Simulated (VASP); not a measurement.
# SnF4 (I4/mmm) in VASP: notebook

SnF4 is run at these levels: r2SCAN; tasks: single point.

All numbers are computed with VASP 6.6.1; they aren't measurements. Logs are shortened: lines on timing, memory, paths and dates and some standing lists are left out, and cuts for length are marked.

### 1 The cell of the first run

It takes space group I4/mmm (No. 139, tetragonal). Conventional cell: a = 4.050 Å, b = 4.050 Å, c = 7.296 Å, α = 90.00°, β = 90.00°, γ = 90.00°. Within 2.3 Å of Sn (site symmetry 4/mmm) lie 6 F at 1.73 to 2.02 Å. Within 2.3 Å of F (site symmetry 4mm) lie 1 Sn at 1.73 Å. F (site symmetry mmm) has 2 Sn at 2.02 Å and 12 F at 2.66 to 2.86 Å within 2.9 Å.

### 2 Single point, r2SCAN (strain +0.000 along x and y, -0.080 along z)

POSCAR reads:

```
SnF4
1.0
   -2.0250000000      2.0250000000      3.6478000000
    2.0250000000     -2.0250000000      3.6478000000
    2.0250000000      2.0250000000     -3.6478000000
Sn F
1 4
Direct
    0.0000000000      0.0000000000      0.0000000000
    0.2370000000      0.2370000000      0.0000000000
    0.7630000000      0.7630000000      0.0000000000
    0.5000000000      0.0000000000      0.5000000000
    0.0000000000      0.5000000000      0.5000000000
```

INCAR.step1 reads:

```
PREC     = Accurate       # precision mode
ENCUT    = 520            # plane-wave cutoff, eV
ISMEAR   = 0              # smearing method
SIGMA    = 0.05           # smearing width, eV
LREAL    = F              # projectors in reciprocal space
LASPH    = T              # aspherical terms in the spheres
NELM     = 80             # most SCF steps
NBANDS   = 29             # bands
GGA      = PE             # functional
ALGO     = Normal         # electronic algorithm
EDIFF    = 1E-4           # SCF threshold, eV
LWAVE    = T              # write WAVECAR
LCHARG   = F              # write CHGCAR
```

INCAR.step2 reads:

```
PREC     = Accurate       # precision mode
ENCUT    = 520            # plane-wave cutoff, eV
EDIFF    = 1E-6           # SCF threshold, eV
ISMEAR   = 0              # smearing method
SIGMA    = 0.05           # smearing width, eV
LREAL    = F              # projectors in reciprocal space
LASPH    = T              # aspherical terms in the spheres
NELM     = 80             # most SCF steps
ALGO     = Normal         # electronic algorithm
ISIF     = 2              # what is computed and relaxed
LWAVE    = F              # write WAVECAR
LCHARG   = F              # write CHGCAR
METAGGA  = R2SCAN         # meta-GGA
LMIXTAU  = T            
NBANDS   = 29             # bands
ISTART   = 1
```

KPOINTS reads:

```
regular mesh
0
Gamma
  8 8 8
```

Potentials or basis: VASP PAW PBE potentials, release 64 (Sn_d, F).

Started as:

```
> cat potpaw_PBE.64/Sn_d/POTCAR potpaw_PBE.64/F/POTCAR > POTCAR
> cp INCAR.step1 INCAR
> mpirun -np 1 vasp_std > vasp.out
> cp INCAR.step2 INCAR
> mpirun -np 1 vasp_std > vasp.out
```

OUTCAR:

```text
PREC = Accurate
   ENCUT = 520
   EDIFF = 1E-6
   ISMEAR = 0
   LREAL = F
   LASPH = T
   NELM = 80
   ISIF = 2
   METAGGA = R2SCAN
   ISTART = 1

 ion  position               nearest neighbor table
   1  0.000  0.000  0.000-   2 1.73   3 1.73   4 2.02   5 2.02   5 2.02   4 2.02
   2  0.237  0.237  0.000-   1 1.73
   3  0.763  0.763  0.000-   1 1.73
   4  0.500  0.000  0.500-   1 2.02   1 2.02
   5  0.000  0.500  0.500-   1 2.02   1 2.02

  LATTYP: Found a body centered tetragonal cell.
 ALAT       =     4.0500000000
 C/A-ratio  =     1.8013827160

  Lattice vectors:

 A1 = (  -2.0250000000,   2.0250000000,   3.6478000000)
 A2 = (   2.0250000000,  -2.0250000000,   3.6478000000)
 A3 = (   2.0250000000,   2.0250000000,  -3.6478000000)

Analysis of symmetry for initial positions (statically):
=====================================================================
 Subroutine PRICEL returns:
 Original cell was already a primitive cell.

 Routine SETGRP: Setting up the symmetry group for a
 body centered tetragonal supercell.

 Subroutine GETGRP returns: Found 16 space group operations
 (whereof 16 operations were pure point group operations)
 out of a pool of 16 trial point group operations.

The static configuration has the point symmetry D_4h.

Analysis of symmetry for dynamics (positions and initial velocities):
=====================================================================
 Subroutine PRICEL returns:
 Original cell was already a primitive cell.

 Routine SETGRP: Setting up the symmetry group for a
 body centered tetragonal supercell.

 Subroutine GETGRP returns: Found 16 space group operations
 (whereof 16 operations were pure point group operations)
 out of a pool of 16 trial point group operations.

The dynamic configuration has the point symmetry D_4h.

 Subroutine INISYM returns: Found 16 space group operations
 (whereof 16 operations are pure point group operations),
 and found     1 'primitive' translations

----------------------------------------------------------------------------------------

                                     Primitive cell

  volume of cell :      59.8330

  direct lattice vectors                    reciprocal lattice vectors
    -2.025000000  2.025000000  3.647800000     0.000000000  0.246913580  0.137068918
     2.025000000 -2.025000000  3.647800000     0.246913580  0.000000000  0.137068918
     2.025000000  2.025000000 -3.647800000     0.246913580  0.246913580  0.000000000

  length of vectors
     4.637638929  4.637638929  4.637638929     0.282407869  0.282407869  0.349188534

  position of ions in fractional coordinates (direct lattice)
     0.000000000  0.000000000  0.000000000
     0.237000000  0.237000000  0.000000000
     0.763000000  0.763000000  0.000000000
     0.500000000  0.000000000  0.500000000
     0.000000000  0.500000000  0.500000000

  ion indices of the primitive-cell ions
   primitive index   ion index
                 1           1
                 2           2
                 3           3
                 4           4
                 5           5

----------------------------------------------------------------------------------------

 KPOINTS: regular mesh

Automatic generation of k-mesh.
 Grid dimensions read from file:
 generate k-points for:    8    8    8

 Generating k-lattice:

  Cartesian coordinates                     Fractional coordinates (reciprocal lattice)
     0.000000000  0.030864198  0.017133615     0.125000000 -0.000000000  0.000000000
     0.030864198  0.000000000  0.017133615    -0.000000000  0.125000000  0.000000000
     0.030864198  0.030864198  0.000000000     0.000000000  0.000000000  0.125000000

  Length of vectors
     0.035300984  0.035300984  0.043648567

  Shift w.r.t. Gamma in fractional coordinates (k-lattice)
     0.000000000  0.000000000  0.000000000

 Subroutine IBZKPT returns following result:
 ===========================================

 Found     59 irreducible k-points:

 Following reciprocal coordinates:
            Coordinates               Weight
  0.000000  0.000000  0.000000      1.000000
  0.125000  0.000000 -0.000000      8.000000
  0.250000  0.000000 -0.000000      8.000000
  0.375000  0.000000  0.000000      8.000000
  0.500000  0.000000 -0.000000      4.000000
  0.125000  0.125000 -0.000000      8.000000
[... 16 lines left out ...]
  0.250000  0.125000  0.125000     16.000000
  0.375000  0.125000  0.125000      8.000000
 [... further k-points ...]
   k-points           NKPTS =     59   k-points in BZ     NKDIM =     59   number of bands    NBANDS=     29
   number of dos      NEDOS =    301   number of ions     NIONS =      5
   total plane-waves  NPLWV =  46656
   dimension x,y,z NGX =    36 NGY =   36 NGZ =   36
   dimension x,y,z NGXF=    72 NGYF=   72 NGZF=   72
   ions per type =               1   4
   NGX,Y,Z   is equivalent  to a cutoff of  12.90, 12.90, 12.90 a.u.
   NGXF,Y,Z  is equivalent  to a cutoff of  25.81, 25.81, 25.81 a.u.
 SYSTEM =  unknown system
   PREC   = accura    normal or accurate (medium, high low for compatibility)
   ISTART =      1    job   : 0-new  1-cont  2-samecut
   ICHARG =      0    charge: 1-file 2-atom 10-const
   ISPIN  =      1    spin polarized calculation?
   LNONCOLLINEAR =      F non collinear calculations
   LSORBIT =      F    spin-orbit coupling
   LASPH  =      T    aspherical Exc in radial PAW
   ENCUT  =  520.0 eV  38.22 Ry    6.18 a.u.   8.62  8.62  8.62*2*pi/ulx,y,z
   NELM   =     80;   NELMIN=  2; NELMDL=  0     # of ELM steps
   EDIFF  = 0.1E-05   stopping-criterion for ELM
   LREAL  =      F    real-space projection
   EDIFFG = 0.1E-04   stopping-criterion for IOM
   NSW    =      0    number of steps for IOM
   IBRION =     -1    ionic relax: 0-MD 1-quasi-New 2-CG
   NFREE  =      0    steps in history (QN), initial steepest desc. (CG)
   ISIF   =      2    stress and relaxation
   ISYM   =      2    0-nonsym 1-usesym 2-fastsym
   POTIM  = 0.5000    time-step for ionic-motion
   TEBEG  =    0.0;   TEEND  =   0.0 temperature during run
   PSTRESS=    0.0 pullay stress
   NELECT =      42.0000    total number of electrons
   NUPDOWN=      -1.0000    fix difference up-down
   EMIN   =  10.00;   EMAX   =-10.00  energy-range for DOS
   EFERMI =   0.00;   METHOD = LEGACY
   ISMEAR =     0;   SIGMA  =   0.05  broadening in eV -4-tet -1-fermi 0-gaus
   EFERMI_NEDOS =   21; number of points for ismear=-14 and -15
   IALGO  =     38    algorithm
   IMIX   =      4    mixing-type and parameters
     AMIX     =   0.40;   BMIX     =  1.00
     AMIX_MAG =   1.60;   BMIX_MAG =  1.00
  volume/ion in A,a.u.               =      11.97        80.75
  Fermi-wavevector in a.u.,A,eV,Ry     =   1.454937  2.749433 28.801386  2.116842
  Thomas-Fermi vector in A             =   2.572030
   LORBIT       =      0    0 simple, 1 ext, 2 COOP (PROOUT), +10 PAW based schemes
   METAGGA = R2SCAN    functional components
   LHFCALC =     F    Hartree Fock is set to
   AEXX    =    0.0000 exact exchange contribution
   IVDW    =     0    specifies the selected vdW correction
   LEPSILON=     F    determine dielectric tensor
   LRPA    =     F    only Hartree local field effects (RPA)
 non-spin polarized calculation
 Gauss-broadening in eV      SIGMA  =   0.05
  energy-cutoff  :      520.00
  volume of cell :       59.83
 maximum number of plane-waves:      1638
 NGX is ok and might be reduce to    36
   NGX = 17   NGY = 17   NGZ = 17

 number of electron      41.9999998 magnetization

 Free energy of the ion-electron system (eV)
  ---------------------------------------------------
  ext. energy  EPLUGINS =         0.00000000
  ---------------------------------------------------
  free energy    TOTEN  =       -49.03725541 eV

  energy without entropy =      -49.03725541  energy(sigma->0) =      -49.03725541

 E-fermi :  -0.2468     XC(G=0): -10.7882

 val. band max:       -0.4785342995   @ k =  -0.3750   0.3750   0.2500
 cond. band min:       5.7209967048   @ k =   0.0000   0.0000   0.0000
 fundamental gap:      6.1995310043
 Fermi energy:        -0.2467823709

 k-point     1 :       0.0000    0.0000    0.0000
  band No.  band energies     occupation
      1     -23.9017      2.00000
      2     -22.8488      2.00000
      3     -22.8454      2.00000
      4     -21.9137      2.00000
      5     -18.7672      2.00000
      6     -18.6855      2.00000
[... 21 lines left out ...]
     28      17.4979      0.00000
     29      17.6566      0.00000

 k-point     2 :       0.1250    0.0000   -0.0000
  band No.  band energies     occupation
      1     -23.8871      2.00000
      2     -22.8471      2.00000
      3     -22.7724      2.00000
      4     -21.9301      2.00000
      5     -18.7700      2.00000
      6     -18.6878      2.00000
[... 21 lines left out ...]
     28      17.4130      0.00000
     29      17.6811      0.00000

 k-point     3 :       0.2500    0.0000   -0.0000
  band No.  band energies     occupation
      1     -23.8511      2.00000
      2     -22.8432      2.00000
      3     -22.5781      2.00000
      4     -21.9699      2.00000
      5     -18.7769      2.00000
      6     -18.6934      2.00000
[... 21 lines left out ...]
     28      17.6862      0.00000
     29      17.9599      0.00000

 k-point     4 :       0.3750    0.0000    0.0000
  band No.  band energies     occupation
      1     -23.8154      2.00000
      2     -22.8331      2.00000
      3     -22.3676      2.00000
      4     -21.9994      2.00000
      5     -18.7837      2.00000
      6     -18.6996      2.00000
[... 21 lines left out ...]
     28      17.9452      0.00000
     29      18.4656      0.00000

 k-point     5 :       0.5000    0.0000   -0.0000
  band No.  band energies     occupation
      1     -23.8008      2.00000
      2     -22.8267      2.00000
      3     -22.2856      2.00000
      4     -21.9954      2.00000
      5     -18.7866      2.00000
      6     -18.7035      2.00000
[... 21 lines left out ...]
     28      18.0474      0.00000
     29      18.8299      0.00000
[... 510 lines left out ...]
     28      17.6635      0.00000
     29      18.7482      0.00000

 k-point    22 :       0.1250    0.1250    0.1250
  band No.  band energies     occupation
      1     -23.8344      2.00000
      2     -22.5734      2.00000
      3     -22.5621      2.00000
      4     -21.9948      2.00000
      5     -18.7870      2.00000
      6     -18.6954      2.00000
[... 21 lines left out ...]
     28      17.3069      0.00000
     29      18.6778      0.00000

 k-point    23 :       0.2500    0.1250    0.1250
  band No.  band energies     occupation
      1     -23.8086      2.00000
      2     -22.5584      2.00000
      3     -22.3458      2.00000
      4     -22.0213      2.00000
      5     -18.7939      2.00000
      6     -18.7006      2.00000
[... 21 lines left out ...]
     28      17.5143      0.00000
     29      18.8630      0.00000

 k-point    24 :       0.3750    0.1250    0.1250
  band No.  band energies     occupation
      1     -23.7981      2.00000
      2     -22.5513      2.00000
      3     -22.2528      2.00000
      4     -22.0228      2.00000
      5     -18.8239      2.00000
      6     -18.7967      2.00000
[... 21 lines left out ...]
     28      17.8866      0.00000
     29      18.6043      0.00000

 [... further k-points ...]
[... 5 lines left out ...]
  --------------------------------------------------------------------------------------
  -------------------------------------------------------------------------------------
  Total        2.4712071      2.4712071     23.9308689      0.0000000      0.0000000      0.0000000
  in kB       66.1726706     66.1726706    640.8080868      0.0000000      0.0000000      0.0000000
  external PRESSURE =     257.7178093 kB  Pullay stress =       0.0000000 kB

 VOLUME and BASIS-vectors are now :
 -----------------------------------------------------------------------------
  energy-cutoff  :      520.00
  volume of cell :       59.83
      direct lattice vectors                 reciprocal lattice vectors
    -2.025000000  2.025000000  3.647800000     0.000000000  0.246913580  0.137068918
     2.025000000 -2.025000000  3.647800000     0.246913580  0.000000000  0.137068918
     2.025000000  2.025000000 -3.647800000     0.246913580  0.246913580  0.000000000

 POSITION                                       TOTAL-FORCE (eV/Angst)
 -----------------------------------------------------------------------------------
      0.00000      0.00000      0.00000         0.000000      0.000000     -0.000000
      0.00000      0.00000      1.72906        -0.000000     -0.000000      6.588687
      0.00000      0.00000      5.56654        -0.000000     -0.000000     -6.588687
      0.00000      2.02500      0.00000         0.000000      0.000000      0.000000
      2.02500      0.00000      0.00000         0.000000      0.000000     -0.000000
 -----------------------------------------------------------------------------------
    total drift:                                0.000000      0.000000     -0.000000

  FREE ENERGIE OF THE ION-ELECTRON SYSTEM (eV)
  ---------------------------------------------------
  free  energy   TOTEN  =       -49.0372554109 eV

  energy  without entropy=      -49.0372554109  energy(sigma->0) =      -49.03725541
```

Wall time 2.9 min (1 thread of Intel Xeon 6975P-C (Granite Rapids), shared host); peak memory 0.26 GiB.

Results:

* Free energy: -49.0373 eV
* Pressure: 25.8 GPa
* Largest force: 6.589 eV/Å
* Band gap on the k mesh: 6.20 eV (least direct gap 6.51 eV)

Forces in eV/Å, atoms in the order of the input:
```
Sn   0.000  0.000  0.000
F    0.000  0.000  6.589
F    0.000  0.000 -6.589
F    0.000  0.000  0.000
F    0.000  0.000  0.000
```

Stress tensor (GPa, compression positive):
```
 6.62  0.00  0.00
 0.00  6.62  0.00
 0.00  0.00 64.08
```

Caveat: the cell differs from its parent crystal (strain +0.000 along x and y, -0.080 along z); the stress differs along the axes, from 7 to 64 GPa; the PAW data sets were made with another functional, which shifts forces and pressure a little; spin-orbit coupling is left out, which moves the levels of the heavy elements.

(Part 1 of 2 ends here.)
